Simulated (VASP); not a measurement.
# K3AsF6 (P1) in VASP: notebook

K3AsF6 is run at these levels: r2SCAN; tasks: single point.

All numbers are computed with VASP 6.6.1; they aren't measurements. Logs are shortened: lines on timing, memory, paths and dates and some standing lists are left out, and cuts for length are marked.

### Step 1. The cell of the first run

The typed cell holds 40 atoms: a = 9.168 Å, b = 9.168 Å, c = 9.168 Å, α = 90.00°, β = 90.00°, γ = 90.00°.

### Step 2. Single point, r2SCAN

Input file POSCAR:

```
K3AsF6
1.0
    9.1677200000      0.0000000000      0.0000000000
    0.0000000000      9.1677200000      0.0000000000
    0.0000000000      0.0000000000      9.1677200000
K As F
12 4 24
Direct
    0.2631079483      0.2199129118      0.2573158866
    0.8647406334      0.8246761463      0.6011854638
    0.5445628793      0.4473304159      0.6175144965
    0.6986033605      0.8187531905      0.1924687927
    0.2661076036      0.2515565484      0.8095360679
    0.0521940024      0.0649016331      0.5098432326
    0.8098633030      0.2763391552      0.7304869695
    0.2443137443      0.7089548983      0.1807210517
   -0.0679885511      0.5078580061      0.0175943419
    0.2734485783      0.6881863757      0.6841068444
    0.7019084352      0.2575449512      0.3095535204
    0.4430000044      0.0015380051      0.0373811591
   -0.0279676953      0.0203103934      0.0610947978
    0.5382472414      0.4708913448     -0.0203758404
    0.4986190678     -0.0392354915      0.4954557949
   -0.0207576148      0.4926961120      0.4737055669
    0.6791765019      0.4506463985      0.0974942516
    0.7760380989      0.4633649370      0.4929688079
    0.2961041568      0.4919216555      0.8433285484
    0.4235949615      0.2525273459      0.5240234213
    0.4265946168      0.7674427229      0.4329647939
    0.2585048409      0.5875833904      0.4109200543
    0.0232555095     -0.0116495704      0.2610463670
    0.2960932489     -0.0464782956      0.5803624020
    0.0122604093      0.0572443312      0.8129284053
   -0.0600803689      0.6426025228      0.3126186227
    0.0016252678      0.3200795836      0.5851945740
    0.7463796887      0.0758967333      0.5306117552
   -0.0389846112      0.6760241369      0.7594909094
    0.4405348331      0.3194032977      0.0962071267
   -0.0275750132      0.3807598836      0.3199705052
    0.0026396967      0.2485787088      0.0103515378
   -0.0376429472      0.8180769046      0.0923566601
    0.6272770111      0.6046214326     -0.1683297483
    0.5727487314     -0.1348208715      0.6696321441
    0.7341520029      0.0542883072      0.1258000899
    0.4767488536      0.0334216141      0.3053540030
    0.4862277644      0.7302142736      0.0835431274
    0.5716361320      0.2916101277     -0.1255928410
    0.1663554297      0.0058466009      0.0153473274
```

Input file INCAR.step1:

```
SYSTEM = K3AsF6
PREC     = Accurate       ! precision mode
ENCUT    = 520            ! plane-wave cutoff, eV
ISMEAR   = -1             ! smearing method
SIGMA    = 0.05           ! smearing width, eV
LREAL    = Auto         
LASPH    = .TRUE.         ! aspherical terms in the spheres
NELM     = 60             ! most SCF steps
NBANDS   = 174            ! bands
GGA      = PE             ! functional
ALGO     = Normal         ! electronic algorithm
EDIFF    = 1E-4           ! SCF threshold, eV
LWAVE    = .TRUE.         ! write WAVECAR
LCHARG   = .FALSE.        ! write CHGCAR
```

Input file INCAR.step2:

```
SYSTEM = K3AsF6
PREC     = Accurate       ! precision mode
ENCUT    = 520            ! plane-wave cutoff, eV
EDIFF    = 1E-7           ! SCF threshold, eV
ISMEAR   = -1             ! smearing method
SIGMA    = 0.05           ! smearing width, eV
LREAL    = Auto         
LASPH    = .TRUE.         ! aspherical terms in the spheres
NELM     = 60             ! most SCF steps
ALGO     = Normal         ! electronic algorithm
ISIF     = 2              ! what is computed and relaxed
LWAVE    = .FALSE.        ! write WAVECAR
LCHARG   = .TRUE.         ! write CHGCAR
METAGGA  = R2SCAN         ! meta-GGA
LMIXTAU  = .TRUE.       
LELF     = .TRUE.         ! ELF
LVHAR    = .TRUE.       
NBANDS   = 174            ! bands
ISTART   = 1
```

Input file KPOINTS:

```
Automatic mesh
0
G
  1 1 1
  0 0 0
```

Potentials or basis: VASP PAW PBE potentials, release 64 (K_sv, As, F).

Launch:

```console
cat potpaw_PBE.64/K_sv/POTCAR potpaw_PBE.64/As/POTCAR potpaw_PBE.64/F/POTCAR > POTCAR
cp INCAR.step1 INCAR
mpirun -np 1 vasp_gam > vasp.out
cp INCAR.step2 INCAR
mpirun -np 1 vasp_gam > vasp.out
```

OUTCAR:

```text
SYSTEM = K3AsF6
   PREC = Accurate
   ENCUT = 520
   EDIFF = 1E-7
   ISMEAR = -1
   LREAL = Auto
   LASPH = .TRUE.
   NELM = 60
   ISIF = 2
   METAGGA = R2SCAN
   ISTART = 1

 ion  position               nearest neighbor table
   1  0.263  0.220  0.257-  30 2.38  37 2.64  12 3.29   6 3.33
   2  0.865  0.825  0.601-  29 2.18  28 2.63  35 2.77   6 2.92
   3  0.545  0.447  0.618-  20 2.27  18 2.41  34 2.55  39 2.77   7 3.07  14 3.33  10 3.38   5 3.58
                            11 3.62
   4  0.699  0.819  0.192-  36 2.27  38 2.33  33 2.59  12 3.21  13 3.34
   5  0.266  0.252  0.810-  19 2.24  12 3.50   3 3.58   6 3.78
   6  0.052  0.065  0.510-  23 2.40  27 2.48  24 2.54  25 2.80  28 2.81   2 2.92   1 3.33   7 3.58
                             5 3.78
   7  0.810  0.276  0.730-  27 2.24  39 2.56  28 2.66  18 2.79  25 2.84   3 3.07   9 3.56   6 3.58

   8  0.244  0.709  0.181-  22 2.39  38 2.40  12 3.50   9 3.72
   9  0.932  0.508  0.018-  32 2.46  17 2.49  29 2.84   7 3.56   8 3.72
  10  0.273  0.688  0.684-  19 2.33  24 2.62  22 2.67  21 2.79   3 3.38
  11  0.702  0.258  0.310-  36 2.53  18 2.62  17 2.64  28 2.65  31 2.73   3 3.62
  12  0.443  0.002  0.037-  37 2.49  40 2.54  38 2.55  36 2.83   4 3.21   1 3.29   8 3.50   5 3.50

  13  0.972  0.020  0.061-  40 1.83  33 1.88  23 1.91  32 2.16  36 2.28  25 2.33   4 3.34
  14  0.538  0.471  0.980-  17 1.69  39 1.93  30 1.97  34 2.00   3 3.33
  15  0.499  0.961  0.495-  37 1.88  35 1.94  21 1.98  24 2.01
  16  0.979  0.493  0.474-  31 1.74  18 1.89  27 1.90  26 2.05
  17  0.679  0.451  0.097-  14 1.69   9 2.49  11 2.64
  18  0.776  0.463  0.493-  16 1.89   3 2.41  11 2.62   7 2.79
  19  0.296  0.492  0.843-   5 2.24  10 2.33
  20  0.424  0.253  0.524-   3 2.27
  21  0.427  0.767  0.433-  15 1.98  10 2.79
  22  0.259  0.588  0.411-   8 2.39  10 2.67
  23  0.023  0.988  0.261-  13 1.91   6 2.40
  24  0.296  0.954  0.580-  15 2.01   6 2.54  10 2.62
  25  0.012  0.057  0.813-  13 2.33   6 2.80   7 2.84
  26  0.940  0.643  0.313-  16 2.05
  27  0.002  0.320  0.585-  16 1.90   7 2.24   6 2.48
  28  0.746  0.076  0.531-   2 2.63  11 2.65   7 2.66   6 2.81
  29  0.961  0.676  0.759-   2 2.18   9 2.84
  30  0.441  0.319  0.096-  14 1.97   1 2.38
  31  0.972  0.381  0.320-  16 1.74  11 2.73
  32  0.003  0.249  0.010-  13 2.16   9 2.46
  33  0.962  0.818  0.092-  13 1.88   4 2.59
  34  0.627  0.605  0.832-  14 2.00   3 2.55
  35  0.573  0.865  0.670-  15 1.94   2 2.77
  36  0.734  0.054  0.126-   4 2.27  13 2.28  11 2.53  12 2.83
  37  0.477  0.033  0.305-  15 1.88  12 2.49   1 2.64
  38  0.486  0.730  0.084-   4 2.33   8 2.40  12 2.55
  39  0.572  0.292  0.874-  14 1.93   7 2.56   3 2.77
  40  0.166  0.006  0.015-  13 1.83  12 2.54

  LATTYP: Found a simple cubic cell.
 ALAT       =     9.1677200000

  Lattice vectors:

[... 190 lines left out ...]
   POTIM  = 0.5000    time-step for ionic-motion
   TEBEG  =    0.0;   TEEND  =   0.0 temperature during run
   PSTRESS=    0.0 pullay stress
   NELECT =     296.0000    total number of electrons
   NUPDOWN=      -1.0000    fix difference up-down
   EMIN   =  10.00;   EMAX   =-10.00  energy-range for DOS
   EFERMI =   0.00;   METHOD = LEGACY
   ISMEAR =    -1;   SIGMA  =   0.05  broadening in eV -4-tet -1-fermi 0-gaus
   EFERMI_NEDOS =   21; number of points for ismear=-14 and -15
   IALGO  =     38    algorithm
   IMIX   =      4    mixing-type and parameters
     AMIX     =   0.40;   BMIX     =  1.00
     AMIX_MAG =   1.60;   BMIX_MAG =  1.00
  volume/ion in A,a.u.               =      19.26       129.99
  Fermi-wavevector in a.u.,A,eV,Ry     =   1.190083  2.248932 19.269911  1.416298
  Thomas-Fermi vector in A             =   2.326176
   LORBIT       =      0    0 simple, 1 ext, 2 COOP (PROOUT), +10 PAW based schemes
   METAGGA = R2SCAN    functional components
   LHFCALC =     F    Hartree Fock is set to
   AEXX    =    0.0000 exact exchange contribution
   IVDW    =     0    specifies the selected vdW correction
   LEPSILON=     F    determine dielectric tensor
   LRPA    =     F    only Hartree local field effects (RPA)
 non-spin polarized calculation
  energy-cutoff  :      520.00
  volume of cell :      770.52
 maximum number of plane-waves:     10360
 NGX is ok and might be reduce to    70
   NGX = 35   NGY = 35   NGZ = 35

 number of electron     296.0000025 magnetization

 Free energy of the ion-electron system (eV)
  ---------------------------------------------------
  ext. energy  EPLUGINS =         0.00000000
  ---------------------------------------------------
  free energy    TOTEN  =      -303.42528031 eV

  energy without entropy =     -303.42528031  energy(sigma->0) =     -303.42528031

 E-fermi :   0.1085     XC(G=0):  -8.3544

 val. band max:       -1.2175696326   @ k =   0.0000   0.0000   0.0000
 cond. band min:       2.0421649673   @ k =   0.0000   0.0000   0.0000
 fundamental gap:      3.2597345999
 Fermi energy:         0.1084831702

 k-point     1 :       0.0000    0.0000    0.0000
  band No.  band energies     occupation
      1     -31.4984      2.00000
      2     -31.2140      2.00000
      3     -31.2018      2.00000
      4     -30.9503      2.00000
      5     -30.8109      2.00000
      6     -30.7072      2.00000
[... 152 lines left out ...]
    159       5.1432      0.00000
    160       5.3304      0.00000
 [bands above 160 left out]

------------------------ aborting loop because EDIFF is reached ----------------------------------------

  FORCE on cell =-STRESS in cart. coord.  units (eV):
  Direction    XX          YY          ZZ          XY          YZ          ZX
  --------------------------------------------------------------------------------------
  -------------------------------------------------------------------------------------
  Total        7.4079607      7.0034641      7.3949424     -0.1696045     -0.6228102      0.5988548
  in kB       15.4037064     14.5626183     15.3766369     -0.3526662     -1.2950373      1.2452257
  external PRESSURE =      15.1143205 kB  Pullay stress =       0.0000000 kB

 VOLUME and BASIS-vectors are now :
 -----------------------------------------------------------------------------
  energy-cutoff  :      520.00
  volume of cell :      770.52
      direct lattice vectors                 reciprocal lattice vectors
     9.167720000  0.000000000  0.000000000     0.109078375  0.000000000  0.000000000
     0.000000000  9.167720000  0.000000000     0.000000000  0.109078375  0.000000000
     0.000000000  0.000000000  9.167720000     0.000000000  0.000000000  0.109078375

 POSITION                                       TOTAL-FORCE (eV/Angst)
 -----------------------------------------------------------------------------------
      2.41210      2.01610      2.35900        -0.354128      0.363132      0.567056
      7.92770      7.56040      5.51150        -1.096617      0.577579     -0.186450
      4.99240      4.10100      5.66120        -0.714988      1.018520     -0.007200
      6.40460      7.50610      1.76450         0.479386     -1.185990      0.800186
      2.43960      2.30620      7.42160        -0.602336     -1.296708     -0.281246
      0.47850      0.59500      4.67410         0.047112      0.064680      0.734110
[... 32 lines left out ...]
      5.24060      2.67340      8.01632         0.403433      0.769467     -0.326967
      1.52510      0.05360      0.14070         1.294236     -0.209918      1.013588
 -----------------------------------------------------------------------------------
    total drift:                                0.026049      0.007394      0.020850

  FREE ENERGIE OF THE ION-ELECTRON SYSTEM (eV)
  ---------------------------------------------------
  free  energy   TOTEN  =      -303.4252803055 eV

  energy  without entropy=     -303.4252803055  energy(sigma->0) =     -303.42528031
```

It took 14 min on 1 thread of AMD EPYC 7R13 (Zen 3), shared host; peak memory 0.78 GiB.

What came out:

```
Free energy            : -303.4253 eV
Pressure               : 1.5 GPa
Largest force          : 4.679 eV/Å
Band gap on the k mesh : 3.26 eV
```

Forces on the atoms (eV/Å):
```
K   -0.354  0.363  0.567
K   -1.097  0.578 -0.186
K   -0.715  1.019 -0.007
K    0.479 -1.186  0.800
K   -0.602 -1.297 -0.281
K    0.047  0.065  0.734
K   -0.588 -1.149  1.263
K   -0.516  0.063  0.230
K    0.643  0.863 -0.279
K   -0.322  0.586 -0.432
K   -0.364 -0.541 -0.081
K    0.685 -0.002 -0.633
As  -0.218  0.119 -1.738
As  -4.084  1.266 -1.901
As  -1.325 -1.611  2.675
As   0.360  2.428 -0.588
F    2.614 -0.279  1.549
F    0.855  0.189 -0.087
F    0.377  0.313  0.460
F   -0.510 -1.012 -0.428
F    1.851  2.265  0.111
F   -1.312 -1.515  0.452
F    0.532  1.257  0.385
F    0.867  0.662 -0.449
F   -0.682 -0.222 -1.004
F   -0.292 -0.495  1.014
F    1.192  0.051 -0.710
F    0.413  0.230 -0.353
F    0.862 -1.437  0.659
F   -0.234 -0.425  0.543
F    0.426 -1.109 -0.524
F    0.298  0.568  0.684
F   -0.071 -0.793 -1.169
F    0.598 -1.163  0.408
F   -0.364 -0.070 -0.277
F   -0.329  0.826 -0.214
F   -0.646  0.187 -1.507
F   -0.172 -0.152 -0.372
F    0.403  0.769 -0.327
F    1.294 -0.210  1.014
```

Stress tensor (GPa, compression positive):
```
 1.54 -0.04  0.12
-0.04  1.46 -0.13
 0.12 -0.13  1.54
```

Levels at points of the mesh, in eV from the valence-band top:
| k point | band 144 | band 145 | band 146 | band 147 | band 148 | band 149 | band 150 | band 151 | band 152 | band 153 |
| --- | --- | --- | --- | --- | --- | --- | --- | --- | --- | --- |
| (0.00, 0.00, 0.00) | -0.84 | -0.77 | -0.48 | -0.32 | 0.00 | 3.26 | 3.77 | 4.34 | 4.63 | 5.07 |

Caveat: the k points lie up to 0.69 Å⁻¹ apart; the atoms stand as in a frame of molecular dynamics; the PAW data sets were made with another functional, which shifts forces and pressure a little. A k mesh can miss the band edges.

[end of part 1 of 2]
